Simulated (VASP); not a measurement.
# Si (Imma) in VASP: notebook

The runs below take Si through single point, with PBE.

Everything below comes from runs of VASP 6.6.1. Logs are shortened: lines on timing, memory, paths and dates and some standing lists are left out, and cuts for length are marked.

## 1. The cell of the first run

It takes space group Imma (No. 74, orthorhombic). The conventional cell has a = 3.840 Å, b = 3.840 Å, c = 5.431 Å, α = 90.00°, β = 90.00°, γ = 90.00°. Si (site symmetry mm2) has 4 Si at 2.22 to 2.50 Å within 2.9 Å.

## 2. Single point, PBE (atoms displaced along a vibrational mode)

Contents of INCAR:

```
SYSTEM = Si
PREC = Accurate
ENCUT = 520
EDIFF = 1E-7
ISMEAR = 0
SIGMA = 0.05
LREAL = .FALSE.
LASPH = .TRUE.
NELM = 100
ALGO = Normal
ISIF = 2
LWAVE = .FALSE.
LCHARG = .FALSE.
GGA = PE
NBANDS = 11
```

Contents of KPOINTS:

```
Automatic mesh
0
G
  10 10 10
  0 0 0
```

Contents of POSCAR:

```
Si
1.0
    0.0000000000      2.7154700000      2.7154700000
    2.7154700000      0.0000000000      2.7154700000
    2.7154700000      2.7154700000      0.0000000000
Si
2
Direct
    0.4779043775      0.4779043775      0.5220956225
    0.7720956225      0.7720956225      0.7279043775
```

Potentials or basis: VASP PAW PBE potentials, release 64 (Si).

On the command line:

```bash
$ cat potpaw_PBE.64/Si/POTCAR > POTCAR
$ mpirun -np 1 vasp_std > vasp.out
```

OUTCAR:

```text
SYSTEM = Si
   PREC = Accurate
   ENCUT = 520
   EDIFF = 1E-7
   ISMEAR = 0
   LREAL = .FALSE.
   LASPH = .TRUE.
   NELM = 100
   ISIF = 2
   GGA = PE

 ion  position               nearest neighbor table
   1  0.478  0.478  0.522-   2 2.22   2 2.22   2 2.50   2 2.50
   2  0.772  0.772  0.728-   1 2.22   1 2.22   1 2.50   1 2.50

  LATTYP: Found a face centered cubic cell.
 ALAT       =     5.4309400000

  Lattice vectors:

 A1 = (   0.0000000000,   2.7154700000,   2.7154700000)
 A2 = (   2.7154700000,   0.0000000000,   2.7154700000)
 A3 = (   2.7154700000,   2.7154700000,   0.0000000000)

Analysis of symmetry for initial positions (statically):
=====================================================================
 Subroutine PRICEL returns:
 Original cell was already a primitive cell.

 Routine SETGRP: Setting up the symmetry group for a
 face centered cubic supercell.

 Subroutine GETGRP returns: Found  8 space group operations
 (whereof  4 operations were pure point group operations)
 out of a pool of 48 trial point group operations.

The static configuration has the point symmetry C_2v.
 The point group associated with its full space group is D_2h.

Analysis of symmetry for dynamics (positions and initial velocities):
=====================================================================
 Subroutine PRICEL returns:
 Original cell was already a primitive cell.

 Routine SETGRP: Setting up the symmetry group for a
 face centered cubic supercell.

 Subroutine GETGRP returns: Found  8 space group operations
 (whereof  4 operations were pure point group operations)
 out of a pool of 48 trial point group operations.

The dynamic configuration has the point symmetry C_2v.
 The point group associated with its full space group is D_2h.

 Subroutine INISYM returns: Found  8 space group operations
 (whereof  4 operations are pure point group operations),
 and found     1 'primitive' translations

----------------------------------------------------------------------------------------

                                     Primitive cell

  volume of cell :      40.0465

  direct lattice vectors                    reciprocal lattice vectors
     0.000000000  2.715470000  2.715470000    -0.184130187  0.184130187  0.184130187
     2.715470000  0.000000000  2.715470000     0.184130187 -0.184130187  0.184130187
     2.715470000  2.715470000  0.000000000     0.184130187  0.184130187 -0.184130187

  length of vectors
     3.840254502  3.840254502  3.840254502     0.318922840  0.318922840  0.318922840

  position of ions in fractional coordinates (direct lattice)
     0.477904378  0.477904378  0.522095622
     0.772095622  0.772095622  0.727904378

  ion indices of the primitive-cell ions
   primitive index   ion index
                 1           1
                 2           2

----------------------------------------------------------------------------------------

 KPOINTS: Automatic mesh

Automatic generation of k-mesh.
 Grid dimensions read from file:
 generate k-points for:   10   10   10

 Generating k-lattice:

  Cartesian coordinates                     Fractional coordinates (reciprocal lattice)
    -0.018413019  0.018413019  0.018413019     0.100000000  0.000000000  0.000000000
     0.018413019 -0.018413019  0.018413019     0.000000000  0.100000000  0.000000000
     0.018413019  0.018413019 -0.018413019     0.000000000  0.000000000  0.100000000

  Length of vectors
     0.031892284  0.031892284  0.031892284

  Shift w.r.t. Gamma in fractional coordinates (k-lattice)
     0.000000000  0.000000000  0.000000000

 Subroutine IBZKPT returns following result:
 ===========================================

 Found    171 irreducible k-points:

 Following reciprocal coordinates:
            Coordinates               Weight
  0.000000  0.000000  0.000000      1.000000
  0.100000  0.000000  0.000000      4.000000
  0.000000  0.000000  0.100000      4.000000
  0.200000  0.000000  0.000000      4.000000
  0.000000  0.000000  0.200000      4.000000
  0.300000  0.000000  0.000000      4.000000
[... 16 lines left out ...]
  0.000000  0.400000  0.100000      8.000000
  0.100000  0.000000  0.400000      8.000000
 [... further k-points ...]
   k-points           NKPTS =    171   k-points in BZ     NKDIM =    171   number of bands    NBANDS=     11
   number of dos      NEDOS =    301   number of ions     NIONS =      2
   total plane-waves  NPLWV =  27000
   dimension x,y,z NGX =    30 NGY =   30 NGZ =   30
   dimension x,y,z NGXF=    60 NGYF=   60 NGZF=   60
   ions per type =               2
   NGX,Y,Z   is equivalent  to a cutoff of  12.99, 12.99, 12.99 a.u.
   NGXF,Y,Z  is equivalent  to a cutoff of  25.97, 25.97, 25.97 a.u.
 SYSTEM =  Si
   PREC   = accura    normal or accurate (medium, high low for compatibility)
   ISTART =      0    job   : 0-new  1-cont  2-samecut
   ICHARG =      2    charge: 1-file 2-atom 10-const
   ISPIN  =      1    spin polarized calculation?
   LNONCOLLINEAR =      F non collinear calculations
   LSORBIT =      F    spin-orbit coupling
   LASPH  =      T    aspherical Exc in radial PAW
   ENCUT  =  520.0 eV  38.22 Ry    6.18 a.u.   7.14  7.14  7.14*2*pi/ulx,y,z
   NELM   =    100;   NELMIN=  2; NELMDL= -5     # of ELM steps
   EDIFF  = 0.1E-06   stopping-criterion for ELM
   LREAL  =      F    real-space projection
   EDIFFG = 0.1E-05   stopping-criterion for IOM
   NSW    =      0    number of steps for IOM
   IBRION =     -1    ionic relax: 0-MD 1-quasi-New 2-CG
   NFREE  =      0    steps in history (QN), initial steepest desc. (CG)
   ISIF   =      2    stress and relaxation
   ISYM   =      2    0-nonsym 1-usesym 2-fastsym
   POTIM  = 0.5000    time-step for ionic-motion
   TEBEG  =    0.0;   TEEND  =   0.0 temperature during run
   PSTRESS=    0.0 pullay stress
   NELECT =       8.0000    total number of electrons
   NUPDOWN=      -1.0000    fix difference up-down
   EMIN   =  10.00;   EMAX   =-10.00  energy-range for DOS
   EFERMI =   0.00;   METHOD = LEGACY
   ISMEAR =     0;   SIGMA  =   0.05  broadening in eV -4-tet -1-fermi 0-gaus
   EFERMI_NEDOS =   21; number of points for ismear=-14 and -15
   IALGO  =     38    algorithm
   IMIX   =      4    mixing-type and parameters
     AMIX     =   0.40;   BMIX     =  1.00
     AMIX_MAG =   1.60;   BMIX_MAG =  1.00
  volume/ion in A,a.u.               =      20.02       135.12
  Fermi-wavevector in a.u.,A,eV,Ry     =   0.957010  1.808487 12.461143  0.915868
  Thomas-Fermi vector in A             =   2.085990
   LORBIT       =      0    0 simple, 1 ext, 2 COOP (PROOUT), +10 PAW based schemes
   GGA     = PE    functional components
   LHFCALC =     F    Hartree Fock is set to
   AEXX    =    0.0000 exact exchange contribution
   IVDW    =     0    specifies the selected vdW correction
   LEPSILON=     F    determine dielectric tensor
   LRPA    =     F    only Hartree local field effects (RPA)
 non-spin polarized calculation
 Gauss-broadening in eV      SIGMA  =   0.05
  energy-cutoff  :      520.00
  volume of cell :       40.05
 maximum number of plane-waves:      1091
 NGX is ok and might be reduce to    30
   NGX = 15   NGY = 15   NGZ = 15

 number of electron       8.0000000 magnetization

 Free energy of the ion-electron system (eV)
  ---------------------------------------------------
  ext. energy  EPLUGINS =         0.00000000
  ---------------------------------------------------
  free energy    TOTEN  =       -10.47132282 eV

  energy without entropy =      -10.47111245  energy(sigma->0) =      -10.47121764

 E-fermi :   6.2545     XC(G=0):  -9.4214

 val. band max:        6.2380441160   @ k =   0.0000   0.0000   0.1000
 cond. band min:       6.2549795453   @ k =   0.4000   0.4000  -0.2000
 fundamental gap:      0.0169354293
 Fermi energy:         6.2545014070

 k-point     1 :       0.0000    0.0000    0.0000
  band No.  band energies     occupation
      1      -6.1987      2.00000
      2       4.6931      2.00000
      3       5.9575      2.00000
      4       6.9595      0.00000
      5       7.6971      0.00000
      6       8.1810      0.00000
      7       9.0276      0.00000
      8       9.1082      0.00000
      9      13.4421      0.00000
     10      13.5954      0.00000
     11      13.7940      0.00000

 k-point     2 :       0.1000    0.0000    0.0000
  band No.  band energies     occupation
      1      -6.0643      2.00000
      2       3.9359      2.00000
      3       5.5306      2.00000
      4       6.5080      0.00000
      5       8.2178      0.00000
      6       8.3539      0.00000
      7       9.0634      0.00000
      8      10.0084      0.00000
      9      13.0057      0.00000
     10      13.2327      0.00000
     11      14.2174      0.00000

 k-point     3 :       0.0000    0.0000    0.1000
  band No.  band energies     occupation
      1      -6.0738      2.00000
      2       4.5782      2.00000
      3       5.0072      2.00000
      4       6.2380      1.35841
      5       7.9383      0.00000
      6       8.3638      0.00000
      7       9.2489      0.00000
      8      10.1642      0.00000
      9      13.1579      0.00000
     10      13.4002      0.00000
     11      14.2759      0.00000

 k-point     4 :       0.2000    0.0000    0.0000
  band No.  band energies     occupation
      1      -5.6651      2.00000
      2       2.3074      2.00000
      3       5.0018      2.00000
      4       5.9663      2.00000
      5       8.1230      0.00000
      6       8.7923      0.00000
      7       9.6941      0.00000
      8      11.6626      0.00000
      9      12.6166      0.00000
     10      12.6905      0.00000
     11      14.8697      0.00000
[... 239 lines left out ...]
 k-point    22 :       0.4000    0.1000    0.0000
  band No.  band energies     occupation
      1      -4.3894      2.00000
      2      -0.3357      2.00000
      3       3.8237      2.00000
      4       4.8587      2.00000
      5       8.1878      0.00000
      6       9.5817      0.00000
      7       9.8103      0.00000
      8      11.6284      0.00000
      9      15.0329      0.00000
     10      15.2093      0.00000
     11      15.6137      0.00000

 k-point    23 :       0.0000    0.4000    0.1000
  band No.  band energies     occupation
      1      -4.3549      2.00000
      2      -0.4667      2.00000
      3       4.0443      2.00000
      4       4.8334      2.00000
      5       8.0516      0.00000
      6       8.8562      0.00000
      7      10.6485      0.00000
      8      12.1738      0.00000
      9      14.4504      0.00000
     10      14.9704      0.00000
     11      15.6395      0.00000

 k-point    24 :       0.1000    0.0000    0.4000
  band No.  band energies     occupation
      1      -4.5882      2.00000
      2       0.4651      2.00000
      3       3.4090      2.00000
      4       4.7374      2.00000
      5       7.8275      0.00000
      6       8.7670      0.00000
      7       9.8702      0.00000
      8      12.2001      0.00000
      9      14.6591      0.00000
     10      15.7793      0.00000
     11      16.4148      0.00000

 [... further k-points ...]
[... 5 lines left out ...]
  --------------------------------------------------------------------------------------
  -------------------------------------------------------------------------------------
  Total        1.2929450      1.2929450      0.2932799     -2.5578582      0.0000000      0.0000000
  in kB       51.7279915     51.7279915     11.7335068   -102.3344897      0.0000000      0.0000000
  external PRESSURE =      38.3964966 kB  Pullay stress =       0.0000000 kB

 VOLUME and BASIS-vectors are now :
 -----------------------------------------------------------------------------
  energy-cutoff  :      520.00
  volume of cell :       40.05
      direct lattice vectors                 reciprocal lattice vectors
     0.000000000  2.715470000  2.715470000    -0.184130187  0.184130187  0.184130187
     2.715470000  0.000000000  2.715470000     0.184130187 -0.184130187  0.184130187
     2.715470000  2.715470000  0.000000000     0.184130187  0.184130187 -0.184130187

 POSITION                                       TOTAL-FORCE (eV/Angst)
 -----------------------------------------------------------------------------------
      2.71547      2.71547      2.59547         0.000000      0.000000      2.998270
      4.07320      4.07320      4.19321        -0.000000     -0.000000     -2.998270
 -----------------------------------------------------------------------------------
    total drift:                               -0.000000     -0.000000      0.000000

  FREE ENERGIE OF THE ION-ELECTRON SYSTEM (eV)
  ---------------------------------------------------
  free  energy   TOTEN  =       -10.4713228210 eV

  energy  without entropy=      -10.4711124494  energy(sigma->0) =      -10.47121764
```

Wall time 81 s (1 thread of Intel Xeon Platinum 8259CL at 2.50GHz (Skylake/Cascade Lake), shared host); peak memory 0.2 GiB.

Results:

```yaml
Free_energy: -10.4713 eV
Pressure: 3.8 GPa
Largest_force: 2.998 eV/Å
Band_gap_on_the_k_mesh: zero (bands 4 and 5 overlap by 1.01 eV)
```

Forces in eV/Å, atoms in the order of the input:
```
Si   0.000  0.000  2.998
Si   0.000  0.000 -2.998
```

Stress tensor (GPa, compression positive):
```
  5.17 -10.23   0.00
-10.23   5.17   0.00
  0.00   0.00   1.17
```

Levels at points of the mesh, in eV from the Fermi level:
| k point | band 2 | band 3 | band 4 | band 5 | band 6 | band 7 |
| --- | --- | --- | --- | --- | --- | --- |
| (0.00, 0.00, 0.00) | -1.56 | -0.30 | 0.70 | 1.44 | 1.93 | 2.77 |
| (0.50, 0.00, 0.00) | -8.00 | -1.98 | -0.98 | 1.16 | 2.36 | 3.81 |
| (0.00, 0.00, 0.50) | -6.88 | -2.43 | -1.05 | 0.90 | 1.98 | 3.34 |
| (0.50, 0.50, 0.00) | -7.51 | -3.77 | -2.97 | -0.31 | 0.80 | 9.45 |
| (0.00, 0.50, 0.50) | -8.36 | -3.19 | -3.19 | 0.17 | 0.17 | 9.80 |

Caveat: the cell differs from its parent crystal (atoms displaced along a vibrational mode); the cell stands under pressure; forces of over 1 eV/Å act on the atoms, so gaps and moduli don't describe the material at rest.

[end of part 1 of 2]
